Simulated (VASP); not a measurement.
# CsH (Pm-3m) in VASP: single point with LDA

Aim: the single point of CsH with LDA.

All numbers are computed with VASP 6.6.1; they aren't measurements. Logs are shortened: lines on timing, memory, paths and dates and some standing lists are left out, and cuts for length are marked.

## Step 1: The cell of the first run

Symmetry: Pm-3m, No. 221, cubic system. Conventional cell: a = 3.602 Å, b = 3.602 Å, c = 3.602 Å, α = 90.00°, β = 90.00°, γ = 90.00°. Cs (site symmetry m-3m) has 8 H at 3.12 Å and 6 Cs at 3.60 Å within 4.1 Å. H (site symmetry m-3m) has 8 Cs at 3.12 Å and 6 H at 3.60 Å within 4.1 Å.

## Step 2: Single point, LDA (23.36 Å³/atom)

Contents of INCAR:

```
SYSTEM = CsH
ALGO = Normal ; EDIFF = 1E-7
ENCUT = 520 ; GGA = CA
ISIF = 2 ; ISMEAR = 0
LASPH = .True. ; LCHARG = .False.
LREAL = .False. ; LWAVE = .False.
NBANDS = 12 ; NELM = 100
PREC = Accurate ; SIGMA = 0.01
```

Contents of KPOINTS:

```
k-points
0
Gamma
  8 8 8
  0 0 0
```

Contents of POSCAR:

```
CsH
1.0
    3.6018425632      0.0000000000      0.0000000000
    0.0000000000      3.6018425632      0.0000000000
    0.0000000000      0.0000000000      3.6018425632
Cs H
1 1
Direct
    0.0000000000      0.0000000000      0.0000000000
    0.5000000000      0.5000000000      0.5000000000
```

Potentials or basis: VASP PAW LDA potentials, release 64 (Cs_sv, H).

Run with:

```sh
cat potpaw_LDA.64/Cs_sv/POTCAR potpaw_LDA.64/H/POTCAR > POTCAR
mpirun -np 1 vasp_std > vasp.out
```

OUTCAR:

```text
SYSTEM = CsH
   EDIFF = 1E-7
   ENCUT = 520
   GGA = CA
   ISIF = 2
   ISMEAR = 0
   LASPH = .True.
   LREAL = .False.
   NELM = 100
   PREC = Accurate

 ion  position               nearest neighbor table
   1  0.000  0.000  0.000-
   2  0.500  0.500  0.500-

  LATTYP: Found a simple cubic cell.
 ALAT       =     3.6018425632

  Lattice vectors:

 A1 = (   3.6018425632,   0.0000000000,   0.0000000000)
 A2 = (   0.0000000000,   3.6018425632,   0.0000000000)
 A3 = (   0.0000000000,   0.0000000000,   3.6018425632)

Analysis of symmetry for initial positions (statically):
=====================================================================
 Subroutine PRICEL returns:
 Original cell was already a primitive cell.

 Routine SETGRP: Setting up the symmetry group for a
 simple cubic supercell.

 Subroutine GETGRP returns: Found 48 space group operations
 (whereof 48 operations were pure point group operations)
 out of a pool of 48 trial point group operations.

The static configuration has the point symmetry O_h .

Analysis of symmetry for dynamics (positions and initial velocities):
=====================================================================
 Subroutine PRICEL returns:
 Original cell was already a primitive cell.

 Routine SETGRP: Setting up the symmetry group for a
 simple cubic supercell.

 Subroutine GETGRP returns: Found 48 space group operations
 (whereof 48 operations were pure point group operations)
 out of a pool of 48 trial point group operations.

The dynamic configuration has the point symmetry O_h .

 Subroutine INISYM returns: Found 48 space group operations
 (whereof 48 operations are pure point group operations),
 and found     1 'primitive' translations

----------------------------------------------------------------------------------------

                                     Primitive cell

  volume of cell :      46.7277

  direct lattice vectors                    reciprocal lattice vectors
     3.601842563  0.000000000  0.000000000     0.277635677  0.000000000  0.000000000
     0.000000000  3.601842563  0.000000000     0.000000000  0.277635677  0.000000000
     0.000000000  0.000000000  3.601842563     0.000000000  0.000000000  0.277635677

  length of vectors
     3.601842563  3.601842563  3.601842563     0.277635677  0.277635677  0.277635677

  position of ions in fractional coordinates (direct lattice)
     0.000000000  0.000000000  0.000000000
     0.500000000  0.500000000  0.500000000

  ion indices of the primitive-cell ions
   primitive index   ion index
                 1           1
                 2           2

----------------------------------------------------------------------------------------

 KPOINTS: k-points

Automatic generation of k-mesh.
 Grid dimensions read from file:
 generate k-points for:    8    8    8

 Generating k-lattice:

  Cartesian coordinates                     Fractional coordinates (reciprocal lattice)
     0.034704460  0.000000000  0.000000000     0.125000000  0.000000000  0.000000000
     0.000000000  0.034704460  0.000000000     0.000000000  0.125000000  0.000000000
     0.000000000  0.000000000  0.034704460     0.000000000  0.000000000  0.125000000

  Length of vectors
     0.034704460  0.034704460  0.034704460

  Shift w.r.t. Gamma in fractional coordinates (k-lattice)
     0.000000000  0.000000000  0.000000000

 Subroutine IBZKPT returns following result:
 ===========================================

 Found     35 irreducible k-points:

 Following reciprocal coordinates:
            Coordinates               Weight
  0.000000  0.000000  0.000000      1.000000
  0.125000  0.000000  0.000000      6.000000
  0.250000  0.000000  0.000000      6.000000
  0.375000  0.000000  0.000000      6.000000
  0.500000  0.000000  0.000000      3.000000
  0.125000  0.125000  0.000000     12.000000
[... 16 lines left out ...]
  0.375000  0.375000  0.125000     24.000000
  0.500000  0.375000  0.125000     24.000000
 [... further k-points ...]
   k-points           NKPTS =     35   k-points in BZ     NKDIM =     35   number of bands    NBANDS=     12
   number of dos      NEDOS =    301   number of ions     NIONS =      2
   total plane-waves  NPLWV =  21952
   dimension x,y,z NGX =    28 NGY =   28 NGZ =   28
   dimension x,y,z NGXF=    56 NGYF=   56 NGZF=   56
   ions per type =               1   1
   NGX,Y,Z   is equivalent  to a cutoff of  12.92, 12.92, 12.92 a.u.
   NGXF,Y,Z  is equivalent  to a cutoff of  25.85, 25.85, 25.85 a.u.
 SYSTEM =  CsH
   PREC   = accura    normal or accurate (medium, high low for compatibility)
   ISTART =      0    job   : 0-new  1-cont  2-samecut
   ICHARG =      2    charge: 1-file 2-atom 10-const
   ISPIN  =      1    spin polarized calculation?
   LNONCOLLINEAR =      F non collinear calculations
   LSORBIT =      F    spin-orbit coupling
   LASPH  =      T    aspherical Exc in radial PAW
   ENCUT  =  520.0 eV  38.22 Ry    6.18 a.u.   6.70  6.70  6.70*2*pi/ulx,y,z
   NELM   =    100;   NELMIN=  2; NELMDL= -5     # of ELM steps
   EDIFF  = 0.1E-06   stopping-criterion for ELM
   LREAL  =      F    real-space projection
   EDIFFG = 0.1E-05   stopping-criterion for IOM
   NSW    =      0    number of steps for IOM
   IBRION =     -1    ionic relax: 0-MD 1-quasi-New 2-CG
   NFREE  =      0    steps in history (QN), initial steepest desc. (CG)
   ISIF   =      2    stress and relaxation
   ISYM   =      2    0-nonsym 1-usesym 2-fastsym
   POTIM  = 0.5000    time-step for ionic-motion
   TEBEG  =    0.0;   TEEND  =   0.0 temperature during run
   PSTRESS=    0.0 pullay stress
   NELECT =      10.0000    total number of electrons
   NUPDOWN=      -1.0000    fix difference up-down
   EMIN   =  10.00;   EMAX   =-10.00  energy-range for DOS
   EFERMI =   0.00;   METHOD = LEGACY
   ISMEAR =     0;   SIGMA  =   0.01  broadening in eV -4-tet -1-fermi 0-gaus
   EFERMI_NEDOS =   21; number of points for ismear=-14 and -15
   IALGO  =     38    algorithm
   IMIX   =      4    mixing-type and parameters
     AMIX     =   0.40;   BMIX     =  1.00
     AMIX_MAG =   1.60;   BMIX_MAG =  1.00
  volume/ion in A,a.u.               =      23.36       157.67
  Fermi-wavevector in a.u.,A,eV,Ry     =   0.979227  1.850471 13.046433  0.958886
  Thomas-Fermi vector in A             =   2.110064
   LORBIT       =      0    0 simple, 1 ext, 2 COOP (PROOUT), +10 PAW based schemes
   GGA     = CA    functional components
   LHFCALC =     F    Hartree Fock is set to
   AEXX    =    0.0000 exact exchange contribution
   IVDW    =     0    specifies the selected vdW correction
   LEPSILON=     F    determine dielectric tensor
   LRPA    =     F    only Hartree local field effects (RPA)
 non-spin polarized calculation
 Gauss-broadening in eV      SIGMA  =   0.01
  energy-cutoff  :      520.00
  volume of cell :       46.73
 maximum number of plane-waves:      1328
 NGX is ok and might be reduce to    28
   NGX = 13   NGY = 13   NGZ = 13

 number of electron      10.0000003 magnetization

 Free energy of the ion-electron system (eV)
  ---------------------------------------------------
  ext. energy  EPLUGINS =         0.00000000
  ---------------------------------------------------
  free energy    TOTEN  =        -4.94715732 eV

  energy without entropy =       -4.94715732  energy(sigma->0) =       -4.94715732

 E-fermi :   1.4395     XC(G=0):  -8.8704

 val. band max:        1.3893983835   @ k =   0.5000   0.0000   0.0000
 cond. band min:       3.7090794784   @ k =   0.5000   0.5000   0.5000
 fundamental gap:      2.3196810949
 Fermi energy:         1.4394601061

 k-point     1 :       0.0000    0.0000    0.0000
  band No.  band energies     occupation
      1     -20.4232      2.00000
      2      -6.0739      2.00000
      3      -6.0739      2.00000
      4      -6.0739      2.00000
      5      -0.8210      2.00000
      6       4.4528      0.00000
      7       4.4528      0.00000
      8       9.9074      0.00000
      9      11.8565      0.00000
     10      11.8565      0.00000
     11      11.8565      0.00000
     12      12.6861      0.00000

 k-point     2 :       0.1250    0.0000    0.0000
  band No.  band energies     occupation
      1     -20.3838      2.00000
      2      -6.5192      2.00000
      3      -6.0383      2.00000
      4      -6.0383      2.00000
      5      -0.4905      2.00000
      6       4.5639      0.00000
      7       4.9157      0.00000
      8       9.2556      0.00000
      9      10.4709      0.00000
     10      10.4709      0.00000
     11      11.9306      0.00000
     12      13.2748      0.00000

 k-point     3 :       0.2500    0.0000    0.0000
  band No.  band energies     occupation
      1     -20.2857      2.00000
      2      -7.4024      2.00000
      3      -5.9501      2.00000
      4      -5.9501      2.00000
      5       0.2082      2.00000
      6       4.8633      0.00000
      7       5.3600      0.00000
      8       9.0132      0.00000
      9       9.0132      0.00000
     10       9.2029      0.00000
     11      12.1218      0.00000
     12      13.1715      0.00000
[... 286 lines left out ...]
 k-point    23 :       0.3750    0.3750    0.1250
  band No.  band energies     occupation
      1     -19.9182      2.00000
      2      -7.7024      2.00000
      3      -7.6263      2.00000
      4      -6.0106      2.00000
      5       0.2417      2.00000
      6       5.7491      0.00000
      7       7.0285      0.00000
      8       7.0363      0.00000
      9       8.8527      0.00000
     10      10.2924      0.00000
     11      10.3383      0.00000
     12      13.2503      0.00000

 k-point    24 :       0.5000    0.3750    0.1250
  band No.  band energies     occupation
      1     -19.8769      2.00000
      2      -7.9197      2.00000
      3      -7.5870      2.00000
      4      -5.9695      2.00000
      5       0.0657      2.00000
      6       6.2736      0.00000
      7       6.2811      0.00000
      8       7.4055      0.00000
      9       8.2940      0.00000
     10      10.4704      0.00000
     11      10.9597      0.00000
     12      13.6714      0.00000

 [... further k-points ...]
[... 5 lines left out ...]
  --------------------------------------------------------------------------------------
  -------------------------------------------------------------------------------------
  Total        0.2271714      0.2271714      0.2271714      0.0000000      0.0000000     -0.0000000
  in kB        7.7891502      7.7891502      7.7891502      0.0000000      0.0000000     -0.0000000
  external PRESSURE =       7.7891502 kB  Pullay stress =       0.0000000 kB

 VOLUME and BASIS-vectors are now :
 -----------------------------------------------------------------------------
  energy-cutoff  :      520.00
  volume of cell :       46.73
      direct lattice vectors                 reciprocal lattice vectors
     3.601842563  0.000000000  0.000000000     0.277635677  0.000000000  0.000000000
     0.000000000  3.601842563  0.000000000     0.000000000  0.277635677  0.000000000
     0.000000000  0.000000000  3.601842563     0.000000000  0.000000000  0.277635677

 POSITION                                       TOTAL-FORCE (eV/Angst)
 -----------------------------------------------------------------------------------
      0.00000      0.00000      0.00000         0.000000      0.000000      0.000000
      1.80092      1.80092      1.80092         0.000000      0.000000      0.000000
 -----------------------------------------------------------------------------------
    total drift:                                0.000000      0.000000     -0.000000

  FREE ENERGIE OF THE ION-ELECTRON SYSTEM (eV)
  ---------------------------------------------------
  free  energy   TOTEN  =        -4.9471573213 eV

  energy  without entropy=       -4.9471573213  energy(sigma->0) =       -4.94715732
```

Wall time 8.2 s (1 thread of Intel Xeon Platinum 8559C (Emerald Rapids), shared host); peak memory 0.14 GiB.

Results:

```
Free energy            : -4.9472 eV
Pressure               : 0.8 GPa
Band gap on the k mesh : 2.32 eV (least direct gap 2.33 eV)
```

Caveat: spin-orbit coupling is left out, which moves the levels of the heavy elements.
